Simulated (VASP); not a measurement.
# K2LiAlH6 (Fm-3m) in VASP: notebook

The runs below take K2LiAlH6 through relaxation of the atoms, with PBEsol.

Program: VASP 6.6.1. These are calculated values, not measurements. Logs are shortened: lines on timing, memory, paths and dates and some standing lists are left out, and cuts for length are marked.

**1. The cell of the first run**

It takes space group Fm-3m (No. 225, cubic). The conventional cell has a = 7.555 Å, b = 7.555 Å, c = 7.555 Å, α = 90.00°, β = 90.00°, γ = 90.00°. Within 3.5 Å of K (site symmetry -43m) lie 12 H at 2.67 Å and 4 Li at 3.27 Å and 4 Al at 3.27 Å. Within 2.7 Å of Li (site symmetry m-3m) lie 6 H at 2.02 Å. Within 2.3 Å of Al (site symmetry m-3m) lie 6 H at 1.76 Å. Within 2.3 Å of H (site symmetry 4mm) lie 1 Al at 1.76 Å and 1 Li at 2.02 Å.

**2. Relaxation of the atoms, PBEsol (10.78 Å³/atom)**

File INCAR:

```
SYSTEM = K2LiAlH6
ALGO     = Normal         ! electronic algorithm
EDIFF    = 1E-6           ! SCF threshold, eV
EDIFFG   = -0.01          ! ionic threshold
ENCUT    = 520            ! plane-wave cutoff, eV
GGA      = PS             ! functional
IBRION   = 2              ! ionic algorithm
ISIF     = 2              ! what is computed and relaxed
ISMEAR   = 0              ! smearing method
LASPH    = .True.         ! aspherical terms in the spheres
LCHARG   = .False.        ! write CHGCAR
LREAL    = .False.        ! projectors in reciprocal space
LWAVE    = .False.        ! write WAVECAR
NELM     = 100            ! most SCF steps
NSW      = 50             ! ionic steps
PREC     = Accurate       ! precision mode
SIGMA    = 0.02           ! smearing width, eV
```

File KPOINTS:

```
k-points
0
Gamma
  6 6 6
  0 0 0
```

File POSCAR:

```
K2LiAlH6
1.0
    0.0000000000      3.7774230554      3.7774230554
    3.7774230554      0.0000000000      3.7774230554
    3.7774230554      3.7774230554      0.0000000000
K Li Al H
2 1 1 6
Direct
    0.7500000000      0.7500000000      0.7500000000
    0.2500000000      0.2500000000      0.2500000000
    0.5000000000      0.5000000000      0.5000000000
    0.0000000000      0.0000000000      0.0000000000
    0.7674651982      0.2325348018      0.2325348018
    0.7674651982      0.2325348018      0.7674651982
    0.2325348018      0.7674651982      0.7674651982
    0.2325348018      0.7674651982      0.2325348018
    0.2325348018      0.2325348018      0.7674651982
    0.7674651982      0.7674651982      0.2325348018
```

Potentials or basis: VASP PAW PBE potentials, release 64 (K_sv, Li_sv, Al, H).

The run is started by

```
$ cat potpaw_PBE.64/K_sv/POTCAR potpaw_PBE.64/Li_sv/POTCAR potpaw_PBE.64/Al/POTCAR potpaw_PBE.64/H/POTCAR > POTCAR
$ mpirun -np 1 vasp_std > vasp.out
```

OUTCAR:

```text
SYSTEM = K2LiAlH6
   EDIFF = 1E-6
   EDIFFG = -0.01
   ENCUT = 520
   GGA = PS
   IBRION = 2
   ISIF = 2
   ISMEAR = 0
   LASPH = .True.
   LREAL = .False.
   NELM = 100
   NSW = 50
   PREC = Accurate

 ion  position               nearest neighbor table
   1  0.750  0.750  0.750-   4 3.27   4 3.27   4 3.27   4 3.27   2 3.78   2 3.78   2 3.78   2 3.78
                             2 3.78   2 3.78
   2  0.250  0.250  0.250-   4 3.27   4 3.27   4 3.27   4 3.27   1 3.78   1 3.78   1 3.78   1 3.78
                             1 3.78   1 3.78
   3  0.500  0.500  0.500-
   4  0.000  0.000  0.000-   5 1.76   6 1.76   7 1.76   8 1.76   9 1.76  10 1.76   1 3.27   1 3.27
                             1 3.27   2 3.27   1 3.27   2 3.27   2 3.27   2 3.27
   5  0.767  0.233  0.233-   4 1.76
   6  0.767  0.233  0.767-   4 1.76
   7  0.233  0.767  0.767-   4 1.76
   8  0.233  0.767  0.233-   4 1.76
   9  0.233  0.233  0.767-   4 1.76
  10  0.767  0.767  0.233-   4 1.76

  LATTYP: Found a face centered cubic cell.
 ALAT       =     7.5548461108

  Lattice vectors:

 A1 = (   0.0000000000,   3.7774230554,   3.7774230554)
 A2 = (   3.7774230554,   0.0000000000,   3.7774230554)
 A3 = (   3.7774230554,   3.7774230554,   0.0000000000)

Analysis of symmetry for initial positions (statically):
=====================================================================
 Subroutine PRICEL returns:
 Original cell was already a primitive cell.

 Routine SETGRP: Setting up the symmetry group for a
 face centered cubic supercell.

 Subroutine GETGRP returns: Found 48 space group operations
 (whereof 48 operations were pure point group operations)
 out of a pool of 48 trial point group operations.

The static configuration has the point symmetry O_h .

Analysis of symmetry for dynamics (positions and initial velocities):
=====================================================================
 Subroutine PRICEL returns:
 Original cell was already a primitive cell.

 Routine SETGRP: Setting up the symmetry group for a
 face centered cubic supercell.

 Subroutine GETGRP returns: Found 48 space group operations
 (whereof 48 operations were pure point group operations)
 out of a pool of 48 trial point group operations.

The dynamic configuration has the point symmetry O_h .

 Subroutine INISYM returns: Found 48 space group operations
 (whereof 48 operations are pure point group operations),
 and found     1 'primitive' translations

----------------------------------------------------------------------------------------

                                     Primitive cell

  volume of cell :     107.7995

  direct lattice vectors                    reciprocal lattice vectors
     0.000000000  3.777423055  3.777423055    -0.132365370  0.132365370  0.132365370
     3.777423055  0.000000000  3.777423055     0.132365370 -0.132365370  0.132365370
     3.777423055  3.777423055  0.000000000     0.132365370  0.132365370 -0.132365370

  length of vectors
     5.342082916  5.342082916  5.342082916     0.229263546  0.229263546  0.229263546

  position of ions in fractional coordinates (direct lattice)
     0.750000000  0.750000000  0.750000000
     0.250000000  0.250000000  0.250000000
     0.500000000  0.500000000  0.500000000
     0.000000000  0.000000000  0.000000000
     0.767465198  0.232534802  0.232534802
     0.767465198  0.232534802  0.767465198
     0.232534802  0.767465198  0.767465198
     0.232534802  0.767465198  0.232534802
     0.232534802  0.232534802  0.767465198
     0.767465198  0.767465198  0.232534802

  ion indices of the primitive-cell ions
   primitive index   ion index
                 1           1
                 2           2
                 3           3
                 4           4
                 5           5
                 6           6
                 7           7
                 8           8
                 9           9
                10          10

----------------------------------------------------------------------------------------

 KPOINTS: k-points

Automatic generation of k-mesh.
 Grid dimensions read from file:
 generate k-points for:    6    6    6

 Generating k-lattice:

  Cartesian coordinates                     Fractional coordinates (reciprocal lattice)
    -0.022060895  0.022060895  0.022060895     0.166666667  0.000000000  0.000000000
     0.022060895 -0.022060895  0.022060895     0.000000000  0.166666667  0.000000000
     0.022060895  0.022060895 -0.022060895     0.000000000  0.000000000  0.166666667

  Length of vectors
     0.038210591  0.038210591  0.038210591

  Shift w.r.t. Gamma in fractional coordinates (k-lattice)
     0.000000000  0.000000000  0.000000000

 Subroutine IBZKPT returns following result:
 ===========================================

 Found     16 irreducible k-points:

 Following reciprocal coordinates:
            Coordinates               Weight
  0.000000  0.000000  0.000000      1.000000
  0.166667  0.000000  0.000000      8.000000
  0.333333  0.000000  0.000000      8.000000
  0.500000  0.000000  0.000000      4.000000
  0.166667  0.166667  0.000000      6.000000
  0.333333  0.166667  0.000000     24.000000
[... 8 lines left out ...]
 -0.333333  0.333333  0.166667     24.000000
 -0.333333  0.500000  0.166667     12.000000
   k-points           NKPTS =     16   k-points in BZ     NKDIM =     16   number of bands    NBANDS=     21
   number of dos      NEDOS =    301   number of ions     NIONS =     10
   total plane-waves  NPLWV =  64000
   dimension x,y,z NGX =    40 NGY =   40 NGZ =   40
   dimension x,y,z NGXF=    80 NGYF=   80 NGZF=   80
   ions per type =               2   1   1   6
   NGX,Y,Z   is equivalent  to a cutoff of  12.45, 12.45, 12.45 a.u.
   NGXF,Y,Z  is equivalent  to a cutoff of  24.90, 24.90, 24.90 a.u.
 SYSTEM =  K2LiAlH6
   PREC   = accura    normal or accurate (medium, high low for compatibility)
   ISTART =      0    job   : 0-new  1-cont  2-samecut
   ICHARG =      2    charge: 1-file 2-atom 10-const
   ISPIN  =      1    spin polarized calculation?
   LNONCOLLINEAR =      F non collinear calculations
   LSORBIT =      F    spin-orbit coupling
   LASPH  =      T    aspherical Exc in radial PAW
   ENCUT  =  520.0 eV  38.22 Ry    6.18 a.u.   9.93  9.93  9.93*2*pi/ulx,y,z
   NELM   =    100;   NELMIN=  2; NELMDL= -5     # of ELM steps
   EDIFF  = 0.1E-05   stopping-criterion for ELM
   LREAL  =      F    real-space projection
   EDIFFG = -.1E-01   stopping-criterion for IOM
   NSW    =     50    number of steps for IOM
   IBRION =      2    ionic relax: 0-MD 1-quasi-New 2-CG
   NFREE  =      1    steps in history (QN), initial steepest desc. (CG)
   ISIF   =      2    stress and relaxation
   ISYM   =      2    0-nonsym 1-usesym 2-fastsym
   POTIM  = 0.5000    time-step for ionic-motion
   TEBEG  =    0.0;   TEEND  =   0.0 temperature during run
   PSTRESS=    0.0 pullay stress
   NELECT =      30.0000    total number of electrons
   NUPDOWN=      -1.0000    fix difference up-down
   EMIN   =  10.00;   EMAX   =-10.00  energy-range for DOS
   EFERMI =   0.00;   METHOD = LEGACY
   ISMEAR =     0;   SIGMA  =   0.02  broadening in eV -4-tet -1-fermi 0-gaus
   EFERMI_NEDOS =   21; number of points for ismear=-14 and -15
   IALGO  =     38    algorithm
   IMIX   =      4    mixing-type and parameters
     AMIX     =   0.40;   BMIX     =  1.00
     AMIX_MAG =   1.60;   BMIX_MAG =  1.00
  volume/ion in A,a.u.               =      10.78        72.75
  Fermi-wavevector in a.u.,A,eV,Ry     =   1.068832  2.019800 15.543333  1.142403
  Thomas-Fermi vector in A             =   2.204493
   LORBIT       =      0    0 simple, 1 ext, 2 COOP (PROOUT), +10 PAW based schemes
   GGA     = PS    functional components
   LHFCALC =     F    Hartree Fock is set to
   AEXX    =    0.0000 exact exchange contribution
   IVDW    =     0    specifies the selected vdW correction
   LEPSILON=     F    determine dielectric tensor
   LRPA    =     F    only Hartree local field effects (RPA)
 conjugate gradient relaxation of ions
 non-spin polarized calculation
 Gauss-broadening in eV      SIGMA  =   0.02
  energy-cutoff  :      520.00
  volume of cell :      107.80
 maximum number of plane-waves:      2914
   NGX = 19   NGY = 19   NGZ = 19

--------------------------------------- Ionic step        1  -------------------------------------------

 number of electron      30.0000003 magnetization

 Free energy of the ion-electron system (eV)
  ---------------------------------------------------
  ext. energy  EPLUGINS =         0.00000000
  ---------------------------------------------------
  free energy    TOTEN  =       -30.90820084 eV

  energy without entropy =      -30.90820084  energy(sigma->0) =      -30.90820084

------------------------ aborting loop because EDIFF is reached ----------------------------------------

  FORCE on cell =-STRESS in cart. coord.  units (eV):
  Direction    XX          YY          ZZ          XY          YZ          ZX
  --------------------------------------------------------------------------------------
  -------------------------------------------------------------------------------------
  Total        1.7258773      1.7258773      1.7258773     -0.0000000     -0.0000000      0.0000000
  in kB       25.6509604     25.6509604     25.6509604     -0.0000000     -0.0000000      0.0000000
  external PRESSURE =      25.6509604 kB  Pullay stress =       0.0000000 kB
[... 73 lines left out ...]
  energy  without entropy=      -30.9100968565  energy(sigma->0) =      -30.91009686

--------------------------------------- Ionic step        3  -------------------------------------------

 number of electron      30.0000003 magnetization

 Free energy of the ion-electron system (eV)
  ---------------------------------------------------
  ext. energy  EPLUGINS =         0.00000000
  ---------------------------------------------------
  free energy    TOTEN  =       -30.91100568 eV

  energy without entropy =      -30.91100568  energy(sigma->0) =      -30.91100568

 E-fermi :   0.9576     XC(G=0):  -9.0573

 val. band max:        0.8286567855   @ k =   0.5000   0.5000   0.0000
 cond. band min:       3.3361015214   @ k =   0.0000   0.0000   0.0000
 fundamental gap:      2.5074447359
 Fermi energy:         0.9576380124

 k-point     1 :       0.0000    0.0000    0.0000
  band No.  band energies     occupation
      1     -43.5508      2.00000
      2     -27.9806      2.00000
      3     -27.9019      2.00000
      4     -11.7193      2.00000
      5     -11.7193      2.00000
      6     -11.7193      2.00000
[... 410 lines left out ...]
  FREE ENERGIE OF THE ION-ELECTRON SYSTEM (eV)
  ---------------------------------------------------
  free  energy   TOTEN  =       -30.9110056791 eV

  energy  without entropy=      -30.9110056791  energy(sigma->0) =      -30.91100568

 reached required accuracy - stopping structural energy minimisation
```

It took 1.8 min on 1 thread of Intel Xeon 8259CL, shared host; peak memory 0.27 GiB.

Results:

| Quantity | Value |
| --- | --- |
| Free energy | -30.9110 eV |
| Energy gained by relaxing | 0.3 meV/atom |
| Ionic steps | 3 |
| Largest force after relaxing | 0.007 eV/Å |
| Band gap on the k mesh | 2.51 eV (least direct gap 3.14 eV) |

Forces in eV/Å, atoms in the order of the input:
```
K    0.000  0.000  0.000
K    0.000  0.000  0.000
Li   0.000  0.000  0.000
Al   0.000  0.000  0.000
H   -0.007  0.000  0.000
H    0.000  0.007  0.000
H    0.007  0.000  0.000
H    0.000 -0.007  0.000
H    0.000  0.000 -0.007
H    0.000  0.000  0.007
```

The path:
```
step  energy change (eV)  largest force (eV/Å)  pressure (GPa)
   1              0.0000                0.0916            2.57
   2             -0.0019                0.0522            2.44
   3             -0.0028                0.0067            2.27
```

Final structure:
```cif
data_structure
_symmetry_space_group_name_H-M 'P 1'
_symmetry_Int_Tables_number 1
_cell_length_a 5.3421
_cell_length_b 5.3421
_cell_length_c 5.3421
_cell_angle_alpha 60.000
_cell_angle_beta 60.000
_cell_angle_gamma 60.000
_cell_volume 107.80
loop_
_atom_site_label
_atom_site_type_symbol
_atom_site_fract_x
_atom_site_fract_y
_atom_site_fract_z
_atom_site_occupancy
K1 K 0.75000 0.75000 0.75000 1
K2 K 0.25000 0.25000 0.25000 1
Li1 Li 0.50000 0.50000 0.50000 1
Al1 Al 0.00000 0.00000 0.00000 1
H1 H 0.76599 0.23401 0.23401 1
H2 H 0.76599 0.23401 0.76599 1
H3 H 0.23401 0.76599 0.76599 1
H4 H 0.23401 0.76599 0.23401 1
H5 H 0.23401 0.23401 0.76599 1
H6 H 0.76599 0.76599 0.23401 1
```

Caveat: the cutoff is under 1.25 times the usual one of these potentials, so pressure, stress and relaxed cells hold a basis-set (Pulay) error; the PAW data sets were made with another functional, which shifts forces and pressure a little. A k mesh can miss the band edges.

(Continued in part 2 of 2.)
